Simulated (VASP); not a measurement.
# H3C2: molecular dynamics

Wanted: temperature, pressure and structure of H3C2 along a short trajectory. The start is a cell from a database of measured crystal structures.

Method: PBEsol; plane waves and PAW (C, H), in VASP 6.6.1.

Most raw output is cut from this account.

## Step 1: The structure

The structure is monoclinic, space group C2/m (No. 12). Conventional cell: a = 7.159 Å, b = 6.455 Å, c = 4.078 Å, α = 90.00°, β = 101.05°, γ = 90.00°. C has 3 H at 1.07 to 1.09 Å and 1 C at 1.47 Å nearest. Nearest to C lie 2 C at 1.20 to 1.47 Å. Nearest to H lie 1 C at 1.07 Å. H has 1 C at 1.09 Å nearest. Farther neighbours are not listed.

## Step 2: Relax the host

First cell and atoms are relaxed at a raised cutoff, so that later runs start from this functional's own cell.

The input, INCAR:

```
SYSTEM = H3C2
PREC = Normal
ENCUT = 520
EDIFF = 1E-05
NELM = 120
ISMEAR = 0
SIGMA = 0.1
LREAL = Auto
ALGO = Fast
GGA = PS
NBANDS = 21
LORBIT = 11
LWAVE = .FALSE.
LCHARG = .FALSE.
KPAR = 4
LASPH = .TRUE.
IBRION = 2
NSW = 40
ISIF = 3
EDIFFG = -0.03
POTIM = 0.4
```

The input, POSCAR:

```
H3C2
1.0
    3.5794450000     -3.2276450000      0.0000000000
    3.5794450000      3.2276450000      0.0000000000
   -0.7818911305      0.0000000000      4.0025240002
C H
4 6
Direct
    0.7268000000      0.7268000000      0.7190000000
    0.2732000000      0.2732000000      0.2810000000
    0.9213000000      0.9213000000      0.9161000000
    0.0787000000      0.0787000000      0.0839000000
    0.4854000000      0.2170000000      0.2281000000
    0.7830000000      0.5146000000      0.7719000000
    0.5146000000      0.7830000000      0.7719000000
    0.2170000000      0.4854000000      0.2281000000
    0.7300000000      0.7300000000      0.4525000000
    0.2700000000      0.2700000000      0.5475000000
```

The input, KPOINTS:

```
Automatic mesh
0
Gamma
3 3 4
0 0 0
```

PAW data sets: C and H (PBE family, release 64).

Launch:

```sh
mpirun -np 4 vasp_std
```

Wall time 93 s (4 MPI ranks of AMD EPYC 7R43, shared host); peak memory 0.5 GiB.

The gap is read on the k-mesh alone, so it is an upper bound where the band edges lie off the mesh. The PAW data sets were made with PBE, which is usual practice but a small mismatch for other functionals. The run keeps the 4 symmetry operations of its start, so it cannot find a distortion of lower symmetry.

The steps of the relaxation:

```
step  energy less that of the first step (eV)  largest force (eV/Å)  pressure (GPa)  volume (Å³)
   1                                   0.0000                2.0611            3.20        92.48
   2                                   1.2130               13.3615           -3.75        94.48
   3                                  -0.0581                1.2398            1.16        92.82
   4                                   0.0210                2.3874           -0.62        93.97
   5                                  -0.0860                0.2819            0.46        93.20
   6                                  -0.0856                0.7702            0.10        93.41
   7                                  -0.0879                0.2993            0.26        93.30
   8                                  -0.0873                0.4952           -0.53        93.49
   9                                  -0.0888                0.0856           -0.10        93.38
  10                                  -0.0895                0.0421           -0.21        93.40
  11                                  -0.0897                0.0551           -0.32        93.42
  12                                  -0.0901                0.0684           -0.26        93.33
  13                                  -0.0902                0.1569           -0.20        93.25
  14                                  -0.0903                0.0792           -0.14        93.20
  15                                  -0.0904                0.0311           -0.04        93.13
  16                                  -0.0905                0.0298           -0.01        93.11
```

```
     cell as run  before  after  change
           a (Å)   4.820  4.830  +0.2 %
           b (Å)   4.820  4.830  +0.2 %
           c (Å)   4.078  4.088  +0.2 %
           α (°)   98.19  98.21  +0.0 %
           β (°)   98.19  98.21  +0.0 %
           γ (°)   84.08  84.30  +0.3 %
volume (Å³/atom)    9.25   9.31  +0.7 %
```

The atoms that moved most (Å, as changes of fractional coordinates times the final cell):

```
atom      dx      dy      dz  length
  H8   0.005   0.024  -0.004   0.025
  H5   0.005  -0.024  -0.004   0.025
  H7  -0.005   0.024   0.004   0.025
  H6  -0.005  -0.024   0.004   0.025
  C1   0.011   0.000   0.005   0.012
  C2  -0.011   0.000  -0.005   0.012
  C4   0.011   0.000  -0.002   0.011
  C3  -0.011   0.000   0.002   0.011
```

Final coordinates:

```xyz
10
Lattice="3.5807 -3.2413 -0.0024 3.5807 3.2413 -0.0024 -0.7849 0.0000 4.0120" Properties=species:S:1:pos:R:3 pbc="T T T"
C     4.6518    0.0000    2.8858
C     1.7247    0.0000    1.1213
C     5.8682    0.0000    3.6730
C     0.5083    0.0000    0.3341
H     2.3407   -0.8940    0.9090
H     4.0358   -0.8940    3.0981
H     4.0358    0.8940    3.0981
H     2.3407    0.8940    0.9090
H     4.8808    0.0000    1.8050
H     1.4957    0.0000    2.2021
```

A gap read on the k-mesh alone can miss the band edges.

Numbers from this step:

```
electronic cycles              : 79
electrons                      : 22
free energy (TOTEN)            : -57.5348 eV
Fermi energy                   : -1.307 eV
metallic                       : no
gap on the k-mesh              : 4.803 eV
least direct gap on the k-mesh : 5.116 eV
```

The run ended after 16 ionic steps, 0.090 eV below its first step, once forces and stress met EDIFFG = -0.03.

## Step 3: Molecular dynamics

System of this step: H3C2. Symmetry: C2/m, No. 12, monoclinic system. The conventional cell has a = 7.161 Å, b = 6.483 Å, c = 4.088 Å, α = 90.00°, β = 101.11°, γ = 90.00°. Nearest to C lie 3 H at 1.10 to 1.11 Å and 1 C at 1.45 Å. Nearest to C lie 2 C at 1.22 to 1.45 Å. H has 1 C at 1.11 Å nearest. Nearest to H lie 1 C at 1.10 Å. Farther neighbours are not listed.

Few k-points, a looser threshold and, at fixed cell, a modest cutoff make many steps affordable, at some cost in the accuracy of forces and more in that of pressure. The electronic smearing is set to the highest ionic temperature of the stage, and to no less than 300 K.

The input, INCAR:

```
SYSTEM = H3C2
PREC = Normal
ENCUT = 340
EDIFF = 1E-04
NELM = 120
ISMEAR = -1
SIGMA = 0.0517
LREAL = Auto
ALGO = VeryFast
GGA = PS
NBANDS = 72
LWAVE = .FALSE.
LCHARG = .FALSE.
NCORE = 4
LASPH = .TRUE.
IBRION = 0
NSW = 250
POTIM = 0.5
TEBEG = 600
TEEND = 600
ISYM = 0
ISIF = 2
NELMIN = 4
MAXMIX = 40
NBLOCK = 1
RANDOM_SEED = 696076 0 0
NWRITE = 1
MDALGO = 1
ANDERSEN_PROB = 0
```

The input, POSCAR:

```
H3C2
1.0
   -0.7848730635      6.4825352056      4.0119545108
   -0.7848730635     -6.4825352056      4.0119545108
    7.9462612139      0.0000000000     -4.0168128724
C H
16 24
Direct
    0.7243344130      0.7243344130      0.7284983193
    0.2243344130      0.2243344130      0.7284983193
    0.2243344130      0.7243344130      0.2284983193
    0.7243344130      0.2243344130      0.2284983193
    0.2756655871      0.2756655871      0.2715016807
    0.7756655871      0.7756655871      0.2715016807
    0.7756655871      0.2756655871      0.7715016807
    0.2756655870      0.7756655870      0.7715016807
    0.9182569020      0.9182569020      0.9198858624
    0.4182569020      0.4182569020      0.9198858624
    0.4182569020      0.9182569019      0.4198858624
    0.9182569019      0.4182569020      0.4198858624
    0.0817430980      0.0817430980      0.0801141376
    0.5817430980      0.5817430980      0.0801141376
    0.5817430980      0.0817430980      0.5801141376
    0.0817430980      0.5817430980      0.5801141376
    0.2204098311      0.3583131820      0.3517284842
    0.7204098311      0.8583131820      0.3517284842
    0.7204098311      0.3583131820      0.8517284842
    0.2204098311      0.8583131820      0.8517284842
    0.6416868180      0.7795901689      0.6482715158
    0.1416868180      0.2795901689      0.6482715158
    0.1416868180      0.7795901689      0.1482715158
    0.6416868180      0.2795901689      0.1482715158
    0.7795901689      0.6416868180      0.6482715158
    0.2795901689      0.1416868180      0.6482715158
    0.2795901689      0.6416868180      0.1482715158
    0.7795901689      0.1416868180      0.1482715158
    0.3583131820      0.2204098311      0.3517284842
    0.8583131820      0.7204098311      0.3517284842
    0.8583131820      0.2204098311      0.8517284842
    0.3583131820      0.7204098311      0.8517284842
    0.5908678026      0.5908678026      0.7309542501
    0.0908678026      0.0908678026      0.7309542501
    0.0908678026      0.5908678026      0.2309542501
    0.5908678026      0.0908678026      0.2309542501
    0.4091321974      0.4091321974      0.2690457499
    0.9091321974      0.9091321974      0.2690457499
    0.9091321974      0.4091321974      0.7690457499
    0.4091321974      0.9091321974      0.7690457499
```

The input, KPOINTS:

```
Automatic mesh
0
Gamma
1 1 1
0 0 0
```

Launch:

```sh
mpirun -np 4 vasp_gam
```

Elapsed: 24 min, on 4 MPI ranks; peak memory 0.39 GiB.

Rows from the run:

```
time (fs)  T (K)  potential (meV/atom)  conserved (meV/atom)
      0.5    602                   0.0                  0.00
      9.0    264                  43.1                  0.40
     17.0    356                  31.2                  0.21
     25.5    297                  38.8                  0.29
     33.5    281                  40.7                  0.24
     42.0    270                  42.0                  0.15
     50.5    302                  38.1                  0.24
     58.5    229                  47.2                  0.18
     67.0    269                  42.3                  0.29
     75.0    318                  36.0                  0.18
     83.5    309                  37.2                  0.25
     92.0    319                  35.9                  0.15
    100.0    314                  36.6                  0.25
    108.5    279                  41.0                  0.23
    116.5    334                  34.0                  0.27
    125.0    372                  29.2                  0.16
```

Mean square displacement at the end: C 0.043 Å², H 0.44 Å².

Positions (Å) and forces (eV/Å) at 125.0 fs:

```xyz
40
Lattice="-0.785 6.483 4.012 -0.785 -6.483 4.012 7.946 0.000 -4.017" Properties=species:S:1:pos:R:3:forces:R:3 pbc="T T T"
C     4.485    0.098    2.913   -0.028   -0.588    0.910
C     5.424   -0.021   -1.173    0.224   -2.543    0.149
C     1.353   -3.180    2.540   -0.550    0.172    0.742
C     1.232    3.203    2.996    0.907   -0.124    2.350
C     1.556    0.053    1.008   -0.431    0.164    1.026
C     0.862   -0.099    5.183    0.505   -1.201   -0.992
C     5.263    3.392    1.061    0.479    0.179   -0.668
C     5.452   -3.282    1.279   -0.894    0.906   -0.684
C     5.628    0.101    3.766    1.309    0.238   -0.278
C     6.553   -0.095   -0.242    0.039    0.339   -0.251
C     2.286   -3.362    3.619    1.928   -0.404    1.040
C     2.474    3.291    3.767    0.022   -0.027   -0.047
C     0.364    0.038    0.263   -1.459    0.200   -0.812
C    -0.336   -0.089    4.397   -0.954   -0.064   -0.250
C     4.064    3.136    0.351   -2.625   -0.258   -1.593
C     4.290   -3.232    0.412   -0.318    0.518   -0.165
H     2.240   -0.729    0.752    0.895   -0.954   -0.144
H     1.385   -1.085    5.153   -0.361   -0.186    0.250
H     5.975    2.562    1.016    0.296   -0.436    0.306
H     5.156   -3.986    2.040    0.436   -0.791    0.852
H     3.641   -0.129    3.565   -1.052    0.187    0.167
H     4.723   -0.957   -1.061    0.630    1.442    0.143
H     0.438   -3.807    2.565    0.157   -0.376   -0.064
H     0.768    2.263    3.297   -0.669   -0.332    0.078
H     4.315    1.025    2.373   -0.126    0.317   -0.428
H     4.862    0.904   -1.159   -0.497    0.549    0.240
H     0.956   -2.176    2.738   -0.253    0.526   -0.540
H     0.569    4.046    3.225   -0.339    0.227   -0.275
H     2.056    0.999    0.946    0.766    1.050   -0.259
H     1.638    0.507    4.744    0.599    1.017   -0.357
H     5.709    4.202    0.473    0.643    0.390    0.082
H     6.298   -3.611    0.669    0.641   -0.207    0.221
H     4.554   -0.797    2.300   -0.063   -0.231   -0.963
H     5.834   -0.181   -2.195    0.070    0.292   -0.106
H     1.872   -3.234    1.564   -0.093    0.050   -0.042
H     1.485    3.100    1.983    0.215    0.156   -2.244
H     1.249   -0.019    2.058    0.198   -0.340    0.682
H     0.739    0.192    6.201   -0.281    0.374    1.296
H     5.108    3.774    2.059   -0.041    0.064    0.914
H     5.667   -2.299    1.771    0.076   -0.300   -0.287
```

Numbers from this step:

* electronic cycles: 1018
* electrons: 88
* mean temperature over the second half: 313.3 K
* mean potential energy over the second half: -5.728 eV/atom
* drift of conserved energy: -0.01867 meV/atom/ps

Second half of the stage. Table of pair distribution g(r) by r; read off at these points:

```
r (Å)    H-H    H-C    C-C
 0.04      0      0      0
 0.21      0      0      0
 0.47      0      0      0
 0.64      0      0      0
 0.90      0      0      0
 1.07      0   9.60      0
 1.24      0  0.164   6.83
 1.50      0      0   4.09
 1.67   1.07      0      0
 1.76   4.06      0      0
 1.84   3.62      0      0
 2.10  0.434   2.30      0
 2.27   0.64  0.235      0
 2.53  0.681  0.365      0
 2.70   1.05  0.533   1.76
 2.87   1.16   1.10      0
 2.96   1.33   1.12      0
 3.13  0.774   1.87  0.009
 3.30  0.782   1.98  0.163
 3.47  0.903   1.07  0.925
 3.73   1.15  0.868   1.27
 3.90  0.984   1.08   2.17
 4.16  0.886  0.904   2.10
 4.33  0.801   1.01   1.12
 4.50  0.921   1.34   1.10
 4.76   1.04   1.42   1.17
 4.93   1.29  0.938   1.62
 5.10   1.19  0.824  0.721
 5.36   1.15  0.747  0.194
 5.53    0.9  0.837  0.423
 5.79   1.01   0.94   0.84
 5.96   1.08  0.926  0.816
```

Beyond half the shortest lattice vector, 3.8 Å, g(r) counts periodic images.

From every step, with the plain mean of all displacements taken off; figures from the saved frames alone differ a little. The mean square displacement by time:

```
time (fs)   C (Å²)  H (Å²)
        5  0.00275  0.0175
       10   0.0089  0.0299
       15   0.0185  0.0409
       20    0.031  0.0538
       25   0.0435  0.0681
       30   0.0544  0.0960
       35    0.063   0.130
       40   0.0708   0.181
       45   0.0785   0.215
       50   0.0866   0.244
       55   0.0922   0.266
       60   0.0950   0.300
       65   0.0926   0.331
       70   0.0881   0.363
       75   0.0832   0.391
       80   0.0783   0.386
       85   0.0741   0.406
       90   0.0692   0.421
       95   0.0665   0.450
      100   0.0624   0.441
      105   0.0595   0.433
      110   0.0553   0.434
      115   0.0501   0.430
      120   0.0469   0.446
```

## Step 4: Outcome

```yaml
stage_1_nve_600_to_600_k: mean temperature over the second half 313 K
```

**Reading.** Over the second half of the last stage the temperature averages 313 K (started at 600 K, with no thermostat). The stage lasts 124 fs, and over its second half the mean square displacements average 0.068 Å² for C and 0.41 Å² for H. The run is short and the cell small, so averages carry sampling noise and a crystal can overheat past its melting point. Pair distances beyond half the cell's width count periodic images.

[Lines on the potential files, build, host, timing and source positions are cut from VASP's logs without a mark.]

[Logs are printed without paths, hosts, clocks, repeated set-up lines and the standing remarks that a program may print on its own settings, such as how far it seeks lower states.]

[Hosts, paths, dates, database ids (printed as entryN), source tags and the programs' standing remarks are cut or masked in the printed files.]

[Runs that stopped without an error message from VASP are left out.]
